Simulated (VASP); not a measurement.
# SrCuSi (P-6m2) in VASP: notebook, part 2 of 2

VASP 6.6.1.

## 5. Relaxation of cell and atoms, PBEsol, target pressure 4 GPa, at which the enthalpy is minimised

This run uses another cell than the first one, of 20.67 Å³/atom, 1.529 times its volume.

File INCAR:

```
SYSTEM = SrCuSi
ALGO     = Normal         ! electronic algorithm
EDIFF    = 1E-6           ! SCF threshold, eV
EDIFFG   = -0.008         ! ionic threshold
ENCUT    = 600            ! plane-wave cutoff, eV
GGA      = PS             ! functional
IBRION   = 2              ! ionic algorithm
ISIF     = 3              ! what is computed and relaxed
ISMEAR   = 0              ! smearing method
LASPH    = .True.         ! aspherical terms in the spheres
LCHARG   = .False.        ! write CHGCAR
LREAL    = .False.        ! projectors in reciprocal space
LWAVE    = .False.        ! write WAVECAR
NELM     = 100            ! most SCF steps
NSW      = 70             ! ionic steps
PREC     = Accurate       ! precision mode
PSTRESS  = 40.0         
SIGMA    = 0.1            ! smearing width, eV
```

File KPOINTS:

```
k-points
0
Gamma
  12 12 10
  0 0 0
```

File POSCAR:

```
SrCuSi
1.0
    3.9811494233      0.0000000000      0.0000000000
   -1.9905747117      3.4477765368      0.0000000000
    0.0000000000      0.0000000000      4.5174693810
Sr Si Cu
1 1 1
Direct
    0.0000000000      0.0000000000      0.0000000000
    0.6666666667      0.3333333333      0.5000000000
    0.3333333333      0.6666666667      0.5000000000
```

Potentials or basis: VASP PAW PBE potentials, release 64 (Sr_sv, Si, Cu).

Command:

```console
$ cat potpaw_PBE.64/Sr_sv/POTCAR potpaw_PBE.64/Si/POTCAR potpaw_PBE.64/Cu/POTCAR > POTCAR
$ mpirun -np 1 vasp_std > vasp.out
```

OUTCAR:

```text
SYSTEM = SrCuSi
   EDIFF = 1E-6
   EDIFFG = -0.008
   ENCUT = 600
   GGA = PS
   IBRION = 2
   ISIF = 3
   ISMEAR = 0
   LASPH = .True.
   LREAL = .False.
   NELM = 100
   NSW = 70
   PREC = Accurate
   PSTRESS = 40.0

 ion  position               nearest neighbor table
   1  0.000  0.000  0.000-   2 3.22   3 3.22   2 3.22   3 3.22   3 3.22   3 3.22   2 3.22   2 3.22
                             2 3.22   2 3.22   3 3.22   3 3.22
   2  0.667  0.333  0.500-   3 2.30   3 2.30   3 2.30   1 3.22   1 3.22   1 3.22   1 3.22   1 3.22
                             1 3.22
   3  0.333  0.667  0.500-   2 2.30   2 2.30   2 2.30   1 3.22   1 3.22   1 3.22   1 3.22   1 3.22
                             1 3.22

  LATTYP: Found a hexagonal cell.
 ALAT       =     3.9811494233
 C/A-ratio  =     1.1347148526

  Lattice vectors:

 A1 = (   3.9811494233,   0.0000000000,   0.0000000000)
 A2 = (  -1.9905747117,   3.4477765368,   0.0000000000)
 A3 = (   0.0000000000,   0.0000000000,   4.5174693810)

Analysis of symmetry for initial positions (statically):
=====================================================================
 Subroutine PRICEL returns:
 Original cell was already a primitive cell.

 Routine SETGRP: Setting up the symmetry group for a
 hexagonal supercell.

[... 284 lines left out ...]
  enthalpy is  TOTEN    =       -11.3310257045 eV   P V=        1.5605566647

[... ionic steps 4 to 10 ...]

--------------------------------------- Ionic step       11  -------------------------------------------

 number of electron      25.0000002 magnetization

------------------------ aborting loop because EDIFF is reached ----------------------------------------
[... 73 lines left out ...]
--------------------------------------- Ionic step       13  -------------------------------------------

 number of electron      25.0000002 magnetization

 Free energy of the ion-electron system (eV)
  ---------------------------------------------------
  ext. energy  EPLUGINS =         0.00000000
  ---------------------------------------------------
  free energy    TOTEN  =       -12.88818917 eV

  energy without entropy =      -12.87871773  energy(sigma->0) =      -12.88345345

 E-fermi :   4.5809     XC(G=0): -10.1920

 val. band max:        4.5562847626   @ k =   0.1667   0.0000   0.3000
 cond. band min:       4.5835628404   @ k =   0.2500   0.0833   0.2000
 fundamental gap:      0.0272780778
 Fermi energy:         4.5808785837

 k-point     1 :       0.0000    0.0000    0.0000
  band No.  band energies     occupation
      1     -29.8993      2.00000
      2     -11.9764      2.00000
      3     -11.8954      2.00000
      4     -11.8954      2.00000
      5      -4.3635      2.00000
      6       0.7155      2.00000
[... 433 lines left out ...]
      3     -11.9557      2.00000
      4     -11.9395      2.00000
      5      -3.1192      2.00000
      6       0.3281      2.00000
[... 8 lines left out ...]
     15       8.5478      0.00000
     16       8.6478      0.00000

 [... further k-points ...]

------------------------ aborting loop because EDIFF is reached ----------------------------------------

  FORCE on cell =-STRESS in cart. coord.  units (eV):
  Direction    XX          YY          ZZ          XY          YZ          ZX
  --------------------------------------------------------------------------------------
  -------------------------------------------------------------------------------------
  Total        1.5392010      1.5392010      1.5356685     -0.0000000     -0.0000000      0.0000000
  in kB       39.5481181     39.5481181     39.4573548     -0.0000000     -0.0000000      0.0000000
  external PRESSURE =      -0.4821364 kB  Pullay stress =      40.0000000 kB
[... 22 lines left out ...]
  energy  without entropy=      -12.8787177314  energy(sigma->0) =      -12.88345345

  enthalpy is  TOTEN    =       -11.3314010547 eV   P V=        1.5567881140

 reached required accuracy - stopping structural energy minimisation
```

OSZICAR:

```text
N       E                     dE             d eps       ncg     rms          rms(c)
DAV:   1     0.166737115434E+03    0.16674E+03   -0.12713E+04  3648   0.194E+03
DAV:   2    -0.375243842833E+01   -0.17049E+03   -0.16735E+03  3928   0.353E+02
DAV:   3    -0.152413161748E+02   -0.11489E+02   -0.11309E+02  5048   0.905E+01
DAV:   4    -0.157565257688E+02   -0.51521E+00   -0.51483E+00  5944   0.159E+01
[... 102 lines left out ...]
       N       E                     dE             d eps       ncg     rms          rms(c)
DAV:   1    -0.128881948574E+02    0.11861E-04   -0.30177E-04  4376   0.163E-01    0.168E-02
DAV:   2    -0.128881910402E+02    0.38172E-05   -0.51784E-06  4832   0.275E-02    0.940E-03
DAV:   3    -0.128881892527E+02    0.17875E-05   -0.29957E-06  3800   0.293E-02    0.289E-03
DAV:   4    -0.128881891686E+02    0.84047E-07   -0.92981E-07  2360   0.253E-02
  13 F= -.11331401E+02 E0= -.11326665E+02  d E =-.156046E-03
```

CONTCAR:

```text
SrCuSi
   1.00000000000000
     4.0020957483035851   -0.0000000000061858    0.0000000000000000
    -2.0010478742074125    3.4659165863634356   -0.0000000000000000
    -0.0000000000000000    0.0000000000000000    4.4954639264137484
  Sr              Si              Cu
     1     1     1
Direct
     0.0000000000000000    0.0000000000000000    0.0000000000000000
     0.6666666667000030    0.3333333332999970    0.5000000000000000
     0.3333333332999970    0.6666666667000030    0.5000000000000000

  0.00000000E+00  0.00000000E+00  0.00000000E+00
  0.00000000E+00  0.00000000E+00  0.00000000E+00
  0.00000000E+00  0.00000000E+00  0.00000000E+00
```

It took 4.8 min on 1 thread of Intel Xeon Platinum 8559C (Emerald Rapids), shared host; peak memory 0.33 GiB.

What came out:

- Free energy: -12.8882 eV
- Relaxed volume: 20.79 Å³/atom
- Relaxed cell: a = 4.002 Å, b = 4.002 Å, c = 4.495 Å, α = 90.00°, β = 90.00°, γ = 120.00°
- Space group after relaxing (to 0.05 Å): P-6m2 (No. 187)
- Energy change on relaxing (the enthalpy is what falls): -3.5 meV/atom
- Ionic steps: 13
- Pressure after relaxing: 4.0 GPa
- Band gap on the k mesh: none (metal or under the smearing width)

The path:
| step | energy change (eV) | largest force (eV/Å) | pressure (GPa) | volume (Å³) |
| --- | --- | --- | --- | --- |
| 1 | 0.0000 | 0.0000 | 4.54 | 62.01 |
| 2 | -0.0168 | 0.0000 | 3.71 | 62.63 |
| 3 | -0.0138 | 0.0000 | 3.91 | 62.51 |
| 4 | -0.0142 | 0.0000 | 3.91 | 62.52 |
| 5 | -0.0155 | 0.0000 | 3.97 | 62.58 |
| 6 | -0.0162 | 0.0000 | 3.84 | 62.61 |
| 7 | -0.0159 | 0.0000 | 3.69 | 62.59 |
| 8 | -0.0070 | 0.0000 | 4.23 | 62.23 |
| 9 | -0.0100 | 0.0000 | 4.05 | 62.35 |
| 10 | -0.0102 | 0.0000 | 4.02 | 62.35 |
| 11 | -0.0104 | 0.0000 | 3.94 | 62.36 |
| 12 | -0.0104 | 0.0000 | 3.93 | 62.36 |
| 13 | -0.0104 | 0.0000 | 3.95 | 62.36 |

Final structure:
```
Sr Si Cu
1.0
     4.00210    0.00000    0.00000
    -2.00105    3.46592    0.00000
     0.00000    0.00000    4.49546
Sr Si Cu
1 1 1
Direct
  0.00000 0.00000 0.00000
  0.66667 0.33333 0.50000
  0.33333 0.66667 0.50000
```

Caveat: the cell is relaxed towards a set pressure, so the enthalpy falls and the energy may rise; the PAW data sets were made with another functional, which shifts forces and pressure a little.

## 6. Overview

| task | cell | k mesh | cutoff (eV) | target pressure | gap on the mesh (eV) | pressure (GPa) |
| --- | --- | --- | --- | --- | --- | --- |
| single point | P-6m2, 13.52 Å³/atom | 12 × 12 × 14 | 520 | - | none | 51.5 |
| relaxation of cell and atoms | relaxed to 50 GPa | 12 × 12 × 14 | 600 | 50 GPa | none | 50.0 |
| single point | P-6m2, 20.69 Å³/atom | 12 × 12 × 10 | 520 | - | none | 4.3 |
| relaxation of cell and atoms | relaxed to 4 GPa | 12 × 12 × 10 | 600 | 4 GPa | none | 4.0 |

Alike in all rows: level PBEsol; potentials or basis VASP PAW PBE potentials, release 64 (Sr_sv, Si, Cu); no spin polarisation; smearing gaussian 0.1 eV.

Caveats: the PAW data sets were made with another functional, which shifts forces and pressure a little; the cell is relaxed towards a set pressure, so the enthalpy falls and the energy may rise (some runs); the pressure on the cell as given is tens of GPa (some runs).

Total energies depend on the potentials used, so only differences within one code and one set of settings carry meaning.
